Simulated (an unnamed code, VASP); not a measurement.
# Cross-check of NbCl5 (C2/m) between VASP and the unnamed code

Wanted: the spread between two codes on one cell, functional and k mesh. Of the first pair: The structure shown is the start of the unnamed-code relaxation below; VASP solves that cell, so the two are compared at the walk's first step.

Method: plane waves, with VASP 6.6.1 beside it; PBEsol, in the unnamed code.

## 1. The starting structure

It takes space group C2/m (No. 12, monoclinic). Conventional cell: a = 18.964 Å, b = 18.178 Å, c = 6.007 Å, α = 90.00°, β = 90.47°, γ = 90.00°. Nb has 6 Cl at 2.28 to 2.58 Å nearest. Nearest to Nb lie 6 Cl at 2.28 to 2.58 Å. Cl has 1 Nb at 2.33 Å nearest. Nearest to Cl lie 1 Nb at 2.28 Å. Cl has 1 Nb at 2.28 Å nearest. Nearest to Cl lie 1 Nb at 2.33 Å. Farther neighbours and most contacts between anions are not listed.

## 2. The unnamed code: relaxation, PBEsol

The unnamed code runs on its default PAW (the set named soft_2) files.

The two programs are compared at the cell with which this relaxation starts, whose forces are those of its first step.

input.yaml reads:

```yaml
crystal:
  lattice:
    - [9.4820514, -9.0888487, 0.0]
    - [9.4820514, 9.0888487, 0.0]
    - [-0.0488814, 0.0, 6.0069519]
  atoms:
    - { symbol: Nb, position: [0.77662442, 0.55679232, 0.47739336] }
    - { symbol: Nb, position: [0.44320768, 0.22337558, 0.52260664] }
    - { symbol: Nb, position: [0.22337558, 0.44320768, 0.52260664] }
    - { symbol: Nb, position: [0.55679232, 0.77662442, 0.47739336] }
    - { symbol: Nb, position: [0.10993693, 0.89006307, 0.0] }
    - { symbol: Nb, position: [0.89006307, 0.10993693, 0.0] }
    - { symbol: Cl, position: [0.66486966, 0.47082363, 0.24847733] }
    - { symbol: Cl, position: [0.52917637, 0.33513034, 0.75152267] }
    - { symbol: Cl, position: [0.33513034, 0.52917637, 0.75152267] }
    - { symbol: Cl, position: [0.47082363, 0.66486966, 0.24847733] }
    - { symbol: Cl, position: [0.80080261, 0.42306112, 0.71507778] }
    - { symbol: Cl, position: [0.57693888, 0.19919739, 0.28492222] }
    - { symbol: Cl, position: [0.75639171, 0.13441597, 0.75985352] }
    - { symbol: Cl, position: [0.86558403, 0.24360829, 0.24014648] }
    - { symbol: Cl, position: [0.24360829, 0.86558403, 0.24014648] }
    - { symbol: Cl, position: [0.13441597, 0.75639171, 0.75985352] }
    - { symbol: Cl, position: [0.80397547, 0.99786572, 0.2227237] }
    - { symbol: Cl, position: [0.00213428, 0.19602453, 0.7772763] }
    - { symbol: Cl, position: [0.19602453, 0.00213428, 0.7772763] }
    - { symbol: Cl, position: [0.99786572, 0.80397547, 0.2227237] }
    - { symbol: Cl, position: [0.94968096, 0.94968096, 0.77913172] }
    - { symbol: Cl, position: [0.05031904, 0.05031904, 0.22086828] }
    - { symbol: Cl, position: [0.71703083, 0.71703083, 0.25976493] }
    - { symbol: Cl, position: [0.28296917, 0.28296917, 0.74023507] }
    - { symbol: Cl, position: [0.53256682, 0.91046076, 0.2398938] }
    - { symbol: Cl, position: [0.08953924, 0.46743318, 0.7601062] }
    - { symbol: Cl, position: [0.46743318, 0.08953924, 0.7601062] }
    - { symbol: Cl, position: [0.91046076, 0.53256682, 0.2398938] }
    - { symbol: Cl, position: [0.66877192, 0.86258794, 0.70586039] }
    - { symbol: Cl, position: [0.13741206, 0.33122808, 0.29413961] }
    - { symbol: Cl, position: [0.33122808, 0.13741206, 0.29413961] }
    - { symbol: Cl, position: [0.86258794, 0.66877192, 0.70586039] }
    - { symbol: Cl, position: [0.61620731, 0.61620731, 0.69455627] }
    - { symbol: Cl, position: [0.38379269, 0.38379269, 0.30544373] }
    - { symbol: Cl, position: [0.42306112, 0.80080261, 0.71507778] }
    - { symbol: Cl, position: [0.19919739, 0.57693888, 0.28492222] }
basis:
  ecutwfc: 420
  xc_grid: 2
hamiltonian:
  xc: pbesol
kpoints:
  mp_grid: { grid: [2, 2, 5] }
scf:
  occupations: { method: fermi_dirac, width: 0.01 }
  max_iter: 150
output:
  forces: true
  stress: true
relax:
  f_tol: 0.01
  max_steps: 60
  cell: {}
checkpoint:
  write: "../pbesol.run"
  compress: false
  write_wavefunctions: false
  write_every: 100000
```

Command:

```console
dft run input.yaml --threads 4 --pin off --max-ram 6594MiB --backend cpu --events-out ev --progress --plain --runs-dir out
```

Numbers of over 12 decimals in the logs are rounded to 6 here.

The program printed:

```text
Engine: dft, x86_64-unknown-linux-gnu
Pseudopotentials: kind: paw
Pseudopotential: Nb, paw, valence charge 13, recommended cutoff 420 eV (normal), Nb.paw
Pseudopotential: Cl, paw, valence charge 7, recommended cutoff 420 eV (normal), Cl.paw
Functional definition: PBEsol
  exchange = pbesol_x
  correlation = pbesol_c
Crystal: 36 atoms, lattice volume = 1035.369 Å³
Basis set: ecut = 420 eV, 20151 PW (Γ), exchange–correlation on 180×180×90 points (8 copies of the dense FFT grid, shifted against one another)
Bands: 180, of which v1, the nominal top of the filled ones, is band 144 counted from 1 (143 counted from 0)
Symmetry: 4 space group operations
Space group: C2/m (ITA 12), of the structure as read, at distance tolerance 1.0e-4 Å
k-points: 9 of 20
Non-local potential: Nb, projectors of the file, l = 0: 3, l = 1: 2, l = 2: 2, l = 3: 1
Non-local potential: Cl, projectors of the file, l = 0: 2, l = 1: 2, l = 2: 2
PAW form: soft (Blöchl's): semilocal exchange-correlation on the pseudo side does not see the compensation charge
PAW frozen core: Nb, regenerated for the run's functional, and the local potential with it (the file was generated under x = pbe(κ = 0.804, μ = 0.219515), c = pbe(β = 0.066725))
PAW frozen core: Cl, regenerated for the run's functional, and the local potential with it (the file was generated under x = pbe(κ = 0.804, μ = 0.219515), c = pbe(β = 0.066725))
PAW one-centre angular grid: Nb, 590 points (default); XC on 64 Gauss nodes
PAW one-centre angular grid: Cl, 110 points (default); XC on 64 Gauss nodes
Initial density: superposition of atomic densities (neutral atoms: chi_scale 0, normalization atom), corrected by the library's trained network
Initial wavefunctions: pseudopotential atomic-orbital guess
Functional: x = pbesol(κ = 0.804, μ = 0.123457), c = pbesol(β = 0.046)
SCF iter   1: F=—  HF=-58842.010829 eV  |F-HF|=—  |Δ(HF+E_count)|=         —  Δρ=5.03e-3  dr2=5.79e-1  ethr=1.77e-3  ⟨swp⟩=7.2  Hψ=6013  notcnv=0  defer=48
preconditioner: auto → Resta (q_TF=auto, 2.204 Å⁻¹)  ε∞=5.0  [insulator: Δε(μ)=2.037 eV  Ē_g=8.885 eV  σ=0.010 eV  W_gap=1.00  n_scr=184 (ndim 8)  ℏωp=17.9 eV  f_vac=0.103  D(μ)=0.00/eV (n_scr^D=0)  ε∞_Penn≈5.0]
SCF iter   2: F=—  HF=-58841.937312 eV  |F-HF|=—  |Δ(HF+E_count)|=   7.35e-2  Δρ=2.28e-3  dr2=1.04e-1  ethr=2.01e-4  ⟨swp⟩=2.8  Hψ=2922  notcnv=0  defer=202
SCF iter   3: F=—  HF=-58841.925180 eV  |F-HF|=—  |Δ(HF+E_count)|=   1.21e-2  Δρ=1.09e-3  dr2=1.31e-2  ethr=3.63e-5  ⟨swp⟩=2.0  Hψ=2350  notcnv=0  defer=202
SCF iter   4: F=—  HF=-58841.925800 eV  |F-HF|=—  |Δ(HF+E_count)|=   6.20e-4  Δρ=2.43e-4  dr2=7.99e-4  ethr=4.54e-6  ⟨swp⟩=3.1  Hψ=2783  notcnv=0  defer=202
SCF iter   5: F=—  HF=-58841.926211 eV  |F-HF|=—  |Δ(HF+E_count)|=   4.11e-4  Δρ=7.35e-5  dr2=9.66e-5  ethr=2.77e-7  ⟨swp⟩=2.0  Hψ=2206  notcnv=0  defer=202
SCF iter   6: F=—  HF=-58841.926040 eV  |F-HF|=—  |Δ(HF+E_count)|=   1.70e-4  Δρ=3.59e-5  dr2=3.23e-5  ethr=3.35e-8  ⟨swp⟩=2.0  Hψ=2281  notcnv=0  defer=202
SCF iter   7: F=—  HF=-58841.926051 eV  |F-HF|=—  |Δ(HF+E_count)|=   1.02e-5  Δρ=2.01e-5  dr2=1.04e-5  ethr=1.12e-8  ⟨swp⟩=2.0  Hψ=2200  notcnv=0  defer=202
SCF iter   8: F=—  HF=-58841.926054 eV  |F-HF|=—  |Δ(HF+E_count)|=   3.72e-6  Δρ=7.58e-6  dr2=1.15e-6  ethr=3.62e-9  ⟨swp⟩=2.0  Hψ=2062  notcnv=0  defer=202
SCF iter   9: F=—  HF=-58841.926055 eV  |F-HF|=—  |Δ(HF+E_count)|=   1.02e-6  Δρ=2.30e-6  dr2=1.33e-7  ethr=3.98e-10  ⟨swp⟩=2.0  Hψ=2247  notcnv=0  defer=202
SCF iter  10: F=-58841.926055 eV  HF=-58841.926055 eV  |F-HF|=1.13e-8  |Δ(HF+E_count)|=   1.97e-7  Δρ=1.06e-6  dr2=3.14e-8  ethr=3.47e-11  ⟨swp⟩=4.0  Hψ=4915  notcnv=0
SCF 1 converged in 10 iterations: F = -58841.926055 eV  dr2 = 3.14e-8
  greatest PAW one-centre occupation: 0.998 electrons in one spin orbital (limit 2), on the Nb atom at site 5 (counted from 0), in its partial waves of l = 0
relax step   1: F+E_penalty+E_count = -58841.92605546 eV  Δ(F+E_penalty+E_count) = +0.000e0 eV  max|allowed force component| = 3.237e-1 eV/Å  Δτ_max = 0.0000 Å  P = -1.521 GPa  Ω = 1035.369 Å³  (10 SCF iters, dr2 threshold 1.00e-7 eV, accepted)
Crystal: 36 atoms, lattice volume = 1037.635 Å³
Basis set: ecut = 420 eV, 20195 PW (Γ), exchange–correlation on 180×180×90 points (8 copies of the dense FFT grid, shifted against one another)
Initial density: handed on by an earlier stage of this run
Initial wavefunctions: those handed on with the density
iter 1 solved again at ethr=2.39e-4 eV; its pass at ethr=3.10e-3 eV (dr2=6.88e-1 eV) is discarded
SCF iter   1: F=—  HF=-58842.093958 eV  |F-HF|=—  |Δ(HF+E_count)|=         —  Δρ=7.15e-3  dr2=7.84e-1  ethr=2.39e-4  ⟨swp⟩=3.7  Hψ=6869  notcnv=0
[...]
Initial wavefunctions: pseudopotential atomic-orbital guess (no wavefunctions were taken with the density)
iter 1 solved again at ethr=3.43e-7 eV; its pass at ethr=3.10e-3 eV (dr2=9.89e-4 eV) is discarded
SCF iter   1: F=—  HF=-58842.089703 eV  |F-HF|=—  |Δ(HF+E_count)|=         —  Δρ=1.33e-5  dr2=1.01e-7  ethr=3.43e-7  ⟨swp⟩=6.8  Hψ=11565  notcnv=0
[...]
basis re-selected at this cell: Δ(F+E_penalty+E_count) = -2.349e-4 eV, ΔP = +0.000 GPa vs the last step (what re-selecting the basis moved, of the pressure what is left beyond the Pulay correction that the steps carried, after the strain that the cell walked since its last selection, with what the two solves' SCF thresholds leave and, on support functions, any second-order correction that the steps lacked; it is no m [...]
SCF converged after 6 iterations
Free energy (F): -58842.089491 eV
Harris-Foulkes:  -58842.089491 eV  (|F-HF|=1.31e-10)
Internal energy: -58842.089491 eV  (E = F + TS)
E sigma→0 (E₀):  -58842.089491 eV
Fermi energy:    2.353235 eV
--- Per-component energies (eV) ---
  E_band       = -2562.519910
  E_kinetic    = 7153.460537
  E_local      = -20201.437269  (includes V_loc(G=0)·N_el)
  E_nonlocal   = 1574.797358
  E_hartree    = 7174.867493
  E_xc         = -4202.760869
  E_vxc        = -4883.711447  (∫ρ·V_xc dr)
  E_paw        = -37347.689342  (= ΣΔE_a)
  E_vpaw       = -555.366527  (= ΣTr[D̂ρ^β])
  E_aug_tail   = 0.002872  (compensation charges beyond the density's cutoff)
  E_ewald      = -12996.815489
  E_core_change = 3.485217  (= ΣΔE_core)
  E_smearing   = -0.000000  (= −TS)
  E_closure    = -0.000000  (closes the sum)
  Σ components = -58842.089491   (vs F -58842.089491, Δ=0.00e0)
--- Forces (eV/Å), atoms counted from 1 ---
  atom   1  Nb     0.00263553     0.00236446    -0.00072956
  atom   2  Nb    -0.00263553     0.00236446     0.00072956
  atom   3  Nb    -0.00263553    -0.00236446     0.00072956
  atom   4  Nb     0.00263553    -0.00236446    -0.00072956
  atom   5  Nb    -0.00000000     0.00271392    -0.00000000
  atom   6  Nb     0.00000000    -0.00271392     0.00000000
  atom   7  Cl    -0.00214896    -0.00019927    -0.00127868
  atom   8  Cl     0.00214896    -0.00019927     0.00127868
  atom   9  Cl     0.00214896     0.00019927     0.00127868
  atom  10  Cl    -0.00214896     0.00019927    -0.00127868
  atom  11  Cl    -0.00069512    -0.00064563     0.00180031
  atom  12  Cl     0.00069512    -0.00064563    -0.00180031
  atom  13  Cl     0.00002423     0.00035991    -0.00090093
  atom  14  Cl    -0.00002423     0.00035991     0.00090093
  atom  15  Cl    -0.00002423    -0.00035991     0.00090093
  atom  16  Cl     0.00002423    -0.00035991    -0.00090093
  atom  17  Cl    -0.00179580     0.00037837     0.00155768
  atom  18  Cl     0.00179580     0.00037837    -0.00155768
  atom  19  Cl     0.00179580    -0.00037837    -0.00155768
  atom  20  Cl    -0.00179580    -0.00037837     0.00155768
  atom  21  Cl     0.00047837     0.00000000     0.00043909
  atom  22  Cl    -0.00047837    -0.00000000    -0.00043909
  atom  23  Cl    -0.00054214     0.00000000     0.00085443
  atom  24  Cl     0.00054214    -0.00000000    -0.00085443
[...]
atom  29  Cl     0.00105831     0.00029294     0.00188311
  atom  30  Cl    -0.00105831     0.00029294    -0.00188311
  atom  31  Cl    -0.00105831    -0.00029294    -0.00188311
  atom  32  Cl     0.00105831    -0.00029294     0.00188311
  atom  33  Cl    -0.00011508     0.00000000     0.00125117
  atom  34  Cl     0.00011508    -0.00000000    -0.00125117
  atom  35  Cl    -0.00069512     0.00064563     0.00180031
  atom  36  Cl     0.00069512     0.00064563    -0.00180031
  max |Σ_I F_I| component: 6.51e-19 eV/Å
--- Stress (GPa, compression-positive) ---
        0.006636      -0.000000       0.002775
       -0.000000      -0.008700       0.000000
        0.002775       0.000000       0.001038
  P = ⅓ Tr σ = -0.0003 GPa (-0.003 kbar)
--- Relaxed structure (5 steps of the walk, 5 accepted, 1 SCFs on fresh bases) ---
  F+E_penalty+E_count = -58842.08949128 eV   max|allowed force component| = 2.714e-3 eV/Å   (the final SCF, on the basis selected at the relaxed cell)
  cell:  # Å, volume = 1043.4253 Å³
    - [9.569026, -9.058239, -0.00300071]
    - [9.569026, 9.058239, -0.00300071]
    - [-0.051231, 0.0, 6.018954]
  atoms:
    - { symbol: Nb, position: [0.775550, 0.558285, 0.481417] }
    - { symbol: Nb, position: [0.441715, 0.224450, 0.518583] }
    - { symbol: Nb, position: [0.224450, 0.441715, 0.518583] }
    - { symbol: Nb, position: [0.558285, 0.775550, 0.481417] }
    - { symbol: Nb, position: [0.108620, 0.891380, 0.0] }
    - { symbol: Nb, position: [0.891380, 0.108620, 0.0] }
    - { symbol: Cl, position: [0.665034, 0.473456, 0.257467] }
    - { symbol: Cl, position: [0.526544, 0.334966, 0.742533] }
    - { symbol: Cl, position: [0.334966, 0.526544, 0.742533] }
    - { symbol: Cl, position: [0.473456, 0.665034, 0.257467] }
    - { symbol: Cl, position: [0.800069, 0.426878, 0.719432] }
    - { symbol: Cl, position: [0.573122, 0.199931, 0.280568] }
    - { symbol: Cl, position: [0.759806, 0.133165, 0.759475] }
    - { symbol: Cl, position: [0.866835, 0.240194, 0.240525] }
    - { symbol: Cl, position: [0.240194, 0.866835, 0.240525] }
    - { symbol: Cl, position: [0.133165, 0.759806, 0.759475] }
    - { symbol: Cl, position: [0.806769, 0.997996, 0.218625] }
    - { symbol: Cl, position: [0.00200433, 0.193231, 0.781375] }
    - { symbol: Cl, position: [0.193231, 0.00200433, 0.781375] }
    - { symbol: Cl, position: [0.997996, 0.806769, 0.218625] }
    - { symbol: Cl, position: [0.951225, 0.951225, 0.781402] }
    - { symbol: Cl, position: [0.048775, 0.048775, 0.218598] }
    - { symbol: Cl, position: [0.715554, 0.715554, 0.265362] }
    - { symbol: Cl, position: [0.284446, 0.284446, 0.734638] }
    - { symbol: Cl, position: [0.533761, 0.907073, 0.243675] }
    - { symbol: Cl, position: [0.092927, 0.466239, 0.756325] }
    - { symbol: Cl, position: [0.466239, 0.092927, 0.756325] }
    - { symbol: Cl, position: [0.907073, 0.533761, 0.243675] }
    - { symbol: Cl, position: [0.669039, 0.860198, 0.705137] }
    - { symbol: Cl, position: [0.139802, 0.330961, 0.294863] }
    - { symbol: Cl, position: [0.330961, 0.139802, 0.294863] }
    - { symbol: Cl, position: [0.860198, 0.669039, 0.705137] }
    - { symbol: Cl, position: [0.618150, 0.618150, 0.697020] }
    - { symbol: Cl, position: [0.381850, 0.381850, 0.302980] }
    - { symbol: Cl, position: [0.426878, 0.800069, 0.719432] }
    - { symbol: Cl, position: [0.199931, 0.573122, 0.280568] }
```

It took 2.7 min on 4 threads of Intel Xeon Platinum 8259CL at 2.50GHz (Skylake/Cascade Lake), shared host; peak memory 4.3 GiB.

## 3. VASP: single point, PBEsol, start cell, pair 1

The same cell, functional, mesh and smearing now go to VASP, with its own data sets.

Lines of VASP's logs that name or quote its potential files are left out.

INCAR reads:

```
SYSTEM = NbCl5
PREC = Accurate
ENCUT = 400
EDIFF = 1E-06
NELM = 120
ISMEAR = -1
SIGMA = 0.01
LREAL = Auto
ALGO = Normal
GGA = PS
NBANDS = 172
LASPH = .TRUE.
LORBIT = 11
LWAVE = .FALSE.
LCHARG = .FALSE.
ISIF = 2
GGA_COMPAT = .FALSE.
EFERMI = MIDGAP
KPAR = 4
```

POSCAR reads:

```
NbCl5
1.0
    9.4820510000     -9.0888490000      0.0000000000
    9.4820510000      9.0888490000      0.0000000000
   -0.0488810000      0.0000000000      6.0069520000
Nb Cl
6 30
Direct
    0.7766244295      0.5567923033      0.4773933602
    0.4432076967      0.2233755705      0.5226066398
    0.2233755705      0.4432076967      0.5226066398
    0.5567923033      0.7766244295      0.4773933602
    0.1099369678      0.8900630322      0.0000000000
    0.8900630322      0.1099369678      0.0000000000
    0.6648696628      0.4708236400      0.2484772643
    0.5291763600      0.3351303372      0.7515227357
    0.3351303372      0.5291763600      0.7515227357
    0.4708236400      0.6648696628      0.2484772643
    0.8008025854      0.4230611354      0.7150777965
    0.5769388646      0.1991974146      0.2849222035
    0.7563916806      0.1344160047      0.7598535830
    0.8655839953      0.2436083194      0.2401464170
    0.2436083194      0.8655839953      0.2401464170
    0.1344160047      0.7563916806      0.7598535830
    0.8039755025      0.9978657300      0.2227237707
    0.0021342700      0.1960244974      0.7772762293
    0.1960244974      0.0021342700      0.7772762293
    0.9978657300      0.8039755026      0.2227237707
    0.9496809677      0.9496809677      0.7791317460
    0.0503190323      0.0503190323      0.2208682540
    0.7170308443      0.7170308444      0.2597649357
    0.2829691556      0.2829691557      0.7402350643
    0.5325668254      0.9104607699      0.2398938763
    0.0895392301      0.4674331746      0.7601061237
    0.4674331746      0.0895392301      0.7601061237
    0.9104607699      0.5325668254      0.2398938763
    0.6687719428      0.8625879034      0.7058603931
    0.1374120965      0.3312280572      0.2941396069
    0.3312280572      0.1374120966      0.2941396069
    0.8625879034      0.6687719428      0.7058603931
    0.6162073007      0.6162073007      0.6945562408
    0.3837926993      0.3837926993      0.3054437592
    0.4230611354      0.8008025854      0.7150777965
    0.1991974146      0.5769388646      0.2849222035
```

KPOINTS reads:

```
Automatic mesh
0
Gamma
2 2 5
0 0 0
```

The projector-augmented-wave data sets are Nb_sv and Cl (PBE family, release 64).

Command:

```console
mpirun -np 4 vasp_std
```

The program printed:

```text
[banner, memory and clock lines left out]
running    4 mpi-ranks, on    1 nodes
[...]
|                                                                             |
|               ----> ADVICE to this user running VASP <----                  |
|                                                                             |
|     You enforced a specific xc type in the INCAR file but a different       |
|     [... a line on the potential file left out ...]
|     I HOPE YOU KNOW WHAT YOU ARE DOING!                                     |
|                                                                             |

 LDA part: xc-table for (Slater+PW92), standard interpolation
 POSCAR, INCAR and KPOINTS ok, starting setup
[...]
entering main loop
       N       E                     dE             d eps       ncg     rms          rms(c)
DAV:   1     0.237008993048E+04    0.23701E+04   -0.11926E+05  3320   0.122E+03
DAV:   2     0.833525133124E+02   -0.22867E+04   -0.22180E+04  4140   0.353E+02
DAV:   3    -0.173599417253E+03   -0.25695E+03   -0.25361E+03  3816   0.123E+02
DAV:   4    -0.192073318216E+03   -0.18474E+02   -0.18409E+02  5184   0.376E+01
[...]
DAV:  15    -0.170752639326E+03   -0.17180E-04   -0.31825E-05  3680   0.140E-02    0.149E-02
DAV:  16    -0.170752639535E+03   -0.20870E-06   -0.12747E-05  4176   0.134E-02    0.612E-03
DAV:  17    -0.170752639850E+03   -0.31489E-06   -0.21527E-06  2184   0.448E-03
   1 F= -.17075264E+03 E0= -.17075264E+03  d E =0.000000E+00
```

From OUTCAR (step 3):

```text
  Total      -11.4040812    -11.4341720    -10.7057122      0.0000000      0.0000000     -0.2886198
  in kB      -17.6471895    -17.6937535    -16.5665019      0.0000000      0.0000000     -0.4466233
  external PRESSURE =     -17.3024816 kB  Pullay stress =       0.0000000 kB

 POSITION                                       TOTAL-FORCE (eV/Angst)
 -----------------------------------------------------------------------------------
     12.62019     -1.99802      2.86768         0.006899     -0.011950     -0.000109
      6.29503     -1.99802      3.13927        -0.006899     -0.011950      0.000109
      6.29503      1.99802      3.13927        -0.006899      0.011950      0.000109
     12.62019      1.99802      2.86768         0.006899      0.011950     -0.000109
      9.48205      7.09045      0.00000         0.000000      0.013180      0.000000
      9.48205     -7.09045      0.00000         0.000000     -0.013180      0.000000
     10.75656     -1.76366      1.49259         0.330687     -0.018007      0.240843
      8.15866     -1.76366      4.51436        -0.330687     -0.018007     -0.240843
      8.15866      1.76366      4.51436        -0.330687      0.018007     -0.240843
     10.75656      1.76366      1.49259         0.330687      0.018007      0.240843
     11.56978     -3.43324      4.29544         0.183365      0.277797     -0.236997
      7.34544     -3.43324      1.71151        -0.183365      0.277797      0.236997
      8.40954     -5.65304      4.56440         0.172380     -0.268769      0.229180
     10.50568     -5.65304      1.44255        -0.172380     -0.268769     -0.229180
[...]
-----------------------------------------------------------------------------------
    total drift:                                0.000002     -0.000004      0.000000

  FREE ENERGIE OF THE ION-ELECTRON SYSTEM (eV)
  ---------------------------------------------------
  free  energy   TOTEN  =      -170.7526398501 eV

  energy  without entropy=     -170.7526398501  energy(sigma->0) =     -170.75263985

[... 3 further parts left out ...]
[key lines of the parts left out:]
E-fermi :   0.8341
```

The run ends at a pressure of -1.73 GPa, with forces up to 0.42 eV/Å.

[end of part 1 of 2]

[Lines on the potential files, build, host, timing and source positions are cut from VASP's logs without a mark.]

[Logs are printed without paths, hosts, clocks, repeated set-up lines and the standing remarks that a program may print on its own settings, such as how far it seeks lower states.]

[Hosts, paths, dates, database ids (printed as entryN), source tags and the programs' standing remarks are cut or masked in the printed files.]

[VASP runs that did not converge can be left out without a line of their own.]
